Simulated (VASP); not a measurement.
# LaGe3Ir (I4mm) in VASP: single point with PBEsol

Aim: the single point of LaGe3Ir with PBEsol.

Program: VASP 6.6.1. These are calculated values, not measurements. Logs are shortened: lines on timing, memory, paths and dates and some standing lists are left out, and cuts for length are marked.

## (1) The cell of the first run

It takes space group I4mm (No. 107, tetragonal). The conventional cell has a = 4.413 Å, b = 4.413 Å, c = 10.042 Å, α = 90.00°, β = 90.00°, γ = 90.00°. Within 4.5 Å of La (site symmetry 4mm) lie 13 Ge at 3.22 to 4.22 Å and 5 Ir at 3.42 to 3.51 Å and 4 La at 4.41 Å. Within 3.3 Å of Ge (site symmetry 2mm) lie 2 Ir at 2.45 Å and 6 Ge at 2.71 to 3.12 Å and 2 La at 3.24 Å. Ge (site symmetry 4mm) has 1 Ir at 2.39 Å and 4 Ge at 2.71 Å and 4 La at 3.22 Å within 3.3 Å. Within 3.2 Å of Ir (site symmetry 4mm) lie 5 Ge at 2.39 to 2.45 Å.

## (2) Single point, PBEsol

INCAR

```
PREC = Accurate
ENCUT = 520
EDIFF = 1E-7
ISMEAR = 0
SIGMA = 0.1
LREAL = F
LASPH = T
NELM = 100
ALGO = Normal
ISIF = 2
LWAVE = F
LCHARG = T
GGA = PS
LELF = T
LVHAR = T
NBANDS = 39
```

KPOINTS

```
Automatic mesh
0
Gamma
  12 12 12
```

POSCAR

```
LaGe3Ir
1.0
   -2.2066378969      2.2066378969      5.0211675925
    2.2066378969     -2.2066378969      5.0211675925
    2.2066378969      2.2066378969     -5.0211675925
La Ge Ir
1 3 1
Direct
    0.5790949085      0.5790949085      0.0000000000
    0.3430103785      0.8430103785      0.5000000000
    0.8430103785      0.3430103785      0.5000000000
   -0.0001954385     -0.0001954385      0.0000000000
    0.2381172630      0.2381172630      0.0000000000
```

Potentials or basis: VASP PAW PBE potentials, release 64 (La, Ge_d, Ir).

On the command line:

```
$ cat potpaw_PBE.64/La/POTCAR potpaw_PBE.64/Ge_d/POTCAR potpaw_PBE.64/Ir/POTCAR > POTCAR
$ mpirun -np 1 vasp_std > vasp.out
```

OUTCAR:

```text
PREC = Accurate
   ENCUT = 520
   EDIFF = 1E-7
   ISMEAR = 0
   LREAL = F
   LASPH = T
   NELM = 100
   ISIF = 2
   GGA = PS

 ion  position               nearest neighbor table
   1  0.579  0.579  0.000-   4 3.22   4 3.22   4 3.22   4 3.22   3 3.24   2 3.24   3 3.24   2 3.24
                             5 3.42   5 3.51   5 3.51   5 3.51   5 3.51
   2  0.343  0.843  0.500-   5 2.45   5 2.45   4 2.71   4 2.71   1 3.24   1 3.24
   3  0.843  0.343  0.500-   5 2.45   5 2.45   4 2.71   4 2.71   1 3.24   1 3.24
   4  1.000  1.000  0.000-   5 2.39   3 2.71   2 2.71   3 2.71   2 2.71   1 3.22   1 3.22   1 3.22
                             1 3.22
   5  0.238  0.238  0.000-   4 2.39   2 2.45   3 2.45   2 2.45   3 2.45   1 3.42   1 3.51   1 3.51
                             1 3.51   1 3.51

  LATTYP: Found a body centered tetragonal cell.
 ALAT       =     4.4132757938
 C/A-ratio  =     2.2754832587

  Lattice vectors:

 A1 = (  -2.2066378969,   2.2066378969,   5.0211675925)
 A2 = (   2.2066378969,  -2.2066378969,   5.0211675925)
 A3 = (   2.2066378969,   2.2066378969,  -5.0211675925)

Analysis of symmetry for initial positions (statically):
=====================================================================
 Subroutine PRICEL returns:
 Original cell was already a primitive cell.

 Routine SETGRP: Setting up the symmetry group for a
 body centered tetragonal supercell.

 Subroutine GETGRP returns: Found  8 space group operations
 (whereof  8 operations were pure point group operations)
 out of a pool of 16 trial point group operations.

The static configuration has the point symmetry C_4v.

Analysis of symmetry for dynamics (positions and initial velocities):
=====================================================================
 Subroutine PRICEL returns:
 Original cell was already a primitive cell.

 Routine SETGRP: Setting up the symmetry group for a
 body centered tetragonal supercell.

 Subroutine GETGRP returns: Found  8 space group operations
 (whereof  8 operations were pure point group operations)
 out of a pool of 16 trial point group operations.

The dynamic configuration has the point symmetry C_4v.

 Subroutine INISYM returns: Found  8 space group operations
 (whereof  8 operations are pure point group operations),
 and found     1 'primitive' translations

----------------------------------------------------------------------------------------

                                     Primitive cell

  volume of cell :      97.7973

  direct lattice vectors                    reciprocal lattice vectors
    -2.206637897  2.206637897  5.021167593     0.000000000  0.226589057  0.099578433
     2.206637897 -2.206637897  5.021167593     0.226589057  0.000000000  0.099578433
     2.206637897  2.206637897 -5.021167593     0.226589057  0.226589057  0.000000000

  length of vectors
     5.911905413  5.911905413  5.911905413     0.247504475  0.247504475  0.320445317

  position of ions in fractional coordinates (direct lattice)
     0.579094908  0.579094908  0.000000000
     0.343010378  0.843010378  0.500000000
     0.843010378  0.343010378  0.500000000
     0.999804561  0.999804561  0.000000000
     0.238117263  0.238117263  0.000000000

  ion indices of the primitive-cell ions
   primitive index   ion index
                 1           1
                 2           2
                 3           3
                 4           4
                 5           5

----------------------------------------------------------------------------------------

 KPOINTS: Automatic mesh

Automatic generation of k-mesh.
 Grid dimensions read from file:
 generate k-points for:   12   12   12

 Generating k-lattice:

  Cartesian coordinates                     Fractional coordinates (reciprocal lattice)
     0.000000000  0.018882421  0.008298203     0.083333333  0.000000000  0.000000000
     0.018882421  0.000000000  0.008298203     0.000000000  0.083333333  0.000000000
     0.018882421  0.018882421  0.000000000     0.000000000  0.000000000  0.083333333

  Length of vectors
     0.020625373  0.020625373  0.026703776

  Shift w.r.t. Gamma in fractional coordinates (k-lattice)
     0.000000000  0.000000000  0.000000000

 Subroutine IBZKPT returns following result:
 ===========================================

 Found    163 irreducible k-points:

 Following reciprocal coordinates:
            Coordinates               Weight
  0.000000  0.000000  0.000000      1.000000
  0.083333 -0.000000  0.000000      8.000000
  0.166667  0.000000  0.000000      8.000000
  0.250000 -0.000000  0.000000      8.000000
  0.333333 -0.000000  0.000000      8.000000
  0.416667 -0.000000  0.000000      8.000000
[... 16 lines left out ...]
  0.500000  0.166667  0.000000     16.000000
 -0.416667  0.166667 -0.000000     16.000000
 [... further k-points ...]
   k-points           NKPTS =    163   k-points in BZ     NKDIM =    163   number of bands    NBANDS=     39
   number of dos      NEDOS =    301   number of ions     NIONS =      5
   total plane-waves  NPLWV = 110592
   dimension x,y,z NGX =    48 NGY =   48 NGZ =   48
   dimension x,y,z NGXF=    96 NGYF=   96 NGZF=   96
   ions per type =               1   3   1
   NGX,Y,Z   is equivalent  to a cutoff of  13.50, 13.50, 13.50 a.u.
   NGXF,Y,Z  is equivalent  to a cutoff of  27.00, 27.00, 27.00 a.u.
 SYSTEM =  unknown system
   PREC   = accura    normal or accurate (medium, high low for compatibility)
   ISTART =      0    job   : 0-new  1-cont  2-samecut
   ICHARG =      2    charge: 1-file 2-atom 10-const
   ISPIN  =      1    spin polarized calculation?
   LNONCOLLINEAR =      F non collinear calculations
   LSORBIT =      F    spin-orbit coupling
   LASPH  =      T    aspherical Exc in radial PAW
   ENCUT  =  520.0 eV  38.22 Ry    6.18 a.u.  10.99 10.99 10.99*2*pi/ulx,y,z
   NELM   =    100;   NELMIN=  2; NELMDL= -5     # of ELM steps
   EDIFF  = 0.1E-06   stopping-criterion for ELM
   LREAL  =      F    real-space projection
   EDIFFG = 0.1E-05   stopping-criterion for IOM
   NSW    =      0    number of steps for IOM
   IBRION =     -1    ionic relax: 0-MD 1-quasi-New 2-CG
   NFREE  =      0    steps in history (QN), initial steepest desc. (CG)
   ISIF   =      2    stress and relaxation
   ISYM   =      2    0-nonsym 1-usesym 2-fastsym
   POTIM  = 0.5000    time-step for ionic-motion
   TEBEG  =    0.0;   TEEND  =   0.0 temperature during run
   PSTRESS=    0.0 pullay stress
   NELECT =      62.0000    total number of electrons
   NUPDOWN=      -1.0000    fix difference up-down
   EMIN   =  10.00;   EMAX   =-10.00  energy-range for DOS
   EFERMI =   0.00;   METHOD = LEGACY
   ISMEAR =     0;   SIGMA  =   0.10  broadening in eV -4-tet -1-fermi 0-gaus
   EFERMI_NEDOS =   21; number of points for ismear=-14 and -15
   IALGO  =     38    algorithm
   IMIX   =      4    mixing-type and parameters
     AMIX     =   0.40;   BMIX     =  1.00
     AMIX_MAG =   1.60;   BMIX_MAG =  1.00
  volume/ion in A,a.u.               =      19.56       131.99
  Fermi-wavevector in a.u.,A,eV,Ry     =   1.406360  2.657635 26.910254  1.977848
  Thomas-Fermi vector in A             =   2.528728
   LORBIT       =      0    0 simple, 1 ext, 2 COOP (PROOUT), +10 PAW based schemes
   GGA     = PS    functional components
   LHFCALC =     F    Hartree Fock is set to
   AEXX    =    0.0000 exact exchange contribution
   IVDW    =     0    specifies the selected vdW correction
   LEPSILON=     F    determine dielectric tensor
   LRPA    =     F    only Hartree local field effects (RPA)
 non-spin polarized calculation
 Gauss-broadening in eV      SIGMA  =   0.10
  energy-cutoff  :      520.00
  volume of cell :       97.80
 maximum number of plane-waves:      2670
 NGX is ok and might be reduce to    48
   NGX = 21   NGY = 21   NGZ = 21

 number of electron      61.9999996 magnetization

 Free energy of the ion-electron system (eV)
  ---------------------------------------------------
  ext. energy  EPLUGINS =         0.00000000
  ---------------------------------------------------
  free energy    TOTEN  =       -33.83799941 eV

  energy without entropy =      -33.83034273  energy(sigma->0) =      -33.83417107

 E-fermi :   8.4319     XC(G=0): -11.6413

 val. band max:        8.4119257600   @ k =  -0.1667  -0.3333   0.1667
 cond. band min:       8.4324548005   @ k =  -0.2500  -0.4167   0.1667
 fundamental gap:      0.0205290405
 Fermi energy:         8.4318531294

 k-point     1 :       0.0000    0.0000    0.0000
  band No.  band energies     occupation
      1     -24.2663      2.00000
      2     -16.2181      2.00000
      3     -16.2021      2.00000
      4     -16.1782      2.00000
      5     -16.1782      2.00000
      6     -16.1746      2.00000
[... 31 lines left out ...]
     38      10.6597      0.00000
     39      10.6921      0.00000

 k-point     2 :       0.0833   -0.0000    0.0000
  band No.  band energies     occupation
      1     -24.2655      2.00000
      2     -16.2175      2.00000
      3     -16.2003      2.00000
      4     -16.1781      2.00000
      5     -16.1780      2.00000
      6     -16.1751      2.00000
[... 31 lines left out ...]
     38      10.6660      0.00000
     39      10.6959      0.00000

 k-point     3 :       0.1667    0.0000    0.0000
  band No.  band energies     occupation
      1     -24.2633      2.00000
      2     -16.2159      2.00000
      3     -16.1949      2.00000
      4     -16.1785      2.00000
      5     -16.1778      2.00000
      6     -16.1758      2.00000
[... 31 lines left out ...]
     38      10.6769      0.00000
     39      10.7167      0.00000

 k-point     4 :       0.2500   -0.0000    0.0000
  band No.  band energies     occupation
      1     -24.2603      2.00000
      2     -16.2130      2.00000
      3     -16.1867      2.00000
      4     -16.1815      2.00000
      5     -16.1771      2.00000
      6     -16.1751      2.00000
[... 31 lines left out ...]
     38      10.6701      0.00000
     39      10.7793      0.00000
[... 754 lines left out ...]
     38      10.6376      0.00000
     39      10.7278      0.00000

 k-point    23 :       0.5000    0.1667    0.0000
  band No.  band energies     occupation
      1     -24.2518      2.00000
      2     -16.2012      2.00000
      3     -16.1976      2.00000
      4     -16.1764      2.00000
      5     -16.1727      2.00000
      6     -16.1476      2.00000
[... 31 lines left out ...]
     38      10.6451      0.00000
     39      10.7183      0.00000

 k-point    24 :      -0.4167    0.1667   -0.0000
  band No.  band energies     occupation
      1     -24.2526      2.00000
      2     -16.2047      2.00000
      3     -16.1940      2.00000
      4     -16.1764      2.00000
      5     -16.1729      2.00000
      6     -16.1589      2.00000
[... 31 lines left out ...]
     38      10.6462      0.00000
     39      10.7398      0.00000

 [... further k-points ...]

------------------------ aborting loop because EDIFF is reached ----------------------------------------

  FORCE on cell =-STRESS in cart. coord.  units (eV):
  Direction    XX          YY          ZZ          XY          YZ          ZX
  --------------------------------------------------------------------------------------
  -------------------------------------------------------------------------------------
  Total        0.0660884      0.0660884      0.0524721      0.0000000      0.0000000      0.0000000
  in kB        1.0827019      1.0827019      0.8596316      0.0000000      0.0000000      0.0000000
  external PRESSURE =       1.0083451 kB  Pullay stress =       0.0000000 kB

 VOLUME and BASIS-vectors are now :
 -----------------------------------------------------------------------------
  energy-cutoff  :      520.00
  volume of cell :       97.80
      direct lattice vectors                 reciprocal lattice vectors
    -2.206637897  2.206637897  5.021167593     0.000000000  0.226589057  0.099578433
     2.206637897 -2.206637897  5.021167593     0.226589057  0.000000000  0.099578433
     2.206637897  2.206637897 -5.021167593     0.226589057  0.226589057  0.000000000

 POSITION                                       TOTAL-FORCE (eV/Angst)
 -----------------------------------------------------------------------------------
      0.00000      0.00000      5.81547        -0.000000     -0.000000      0.002289
      2.20664      0.00000      3.44463        -0.000000      0.000000      0.009742
      0.00000      2.20664      3.44463         0.000000     -0.000000      0.009742
      0.00000      0.00000     10.04037        -0.000000     -0.000000     -0.003049
      0.00000      0.00000      2.39125         0.000000      0.000000     -0.018722
 -----------------------------------------------------------------------------------
    total drift:                                0.000001      0.000001     -0.000222

  FREE ENERGIE OF THE ION-ELECTRON SYSTEM (eV)
  ---------------------------------------------------
  free  energy   TOTEN  =       -33.8379994118 eV

  energy  without entropy=      -33.8303427306  energy(sigma->0) =      -33.83417107
```

Wall time 17 min (1 thread of AMD EPYC 9R45 (Zen 5), shared host); peak memory 0.77 GiB.

What came out:

```
Free energy            : -33.8380 eV
Pressure               : 0.1 GPa
Largest force          : 0.019 eV/Å
Band gap on the k mesh : zero (bands 31 and 32 overlap by 1.71 eV)
```

Forces on the atoms (eV/Å):
```
La   0.000  0.000  0.002
Ge   0.000  0.000  0.010
Ge   0.000  0.000  0.010
Ge   0.000  0.000 -0.003
Ir   0.000  0.000 -0.019
```

Caveat: the PAW data sets were made with another functional, which shifts forces and pressure a little; spin-orbit coupling is left out, which moves the levels of the heavy elements.

The gap in the log of VASP goes by the Fermi energy; the results here count the filled bands.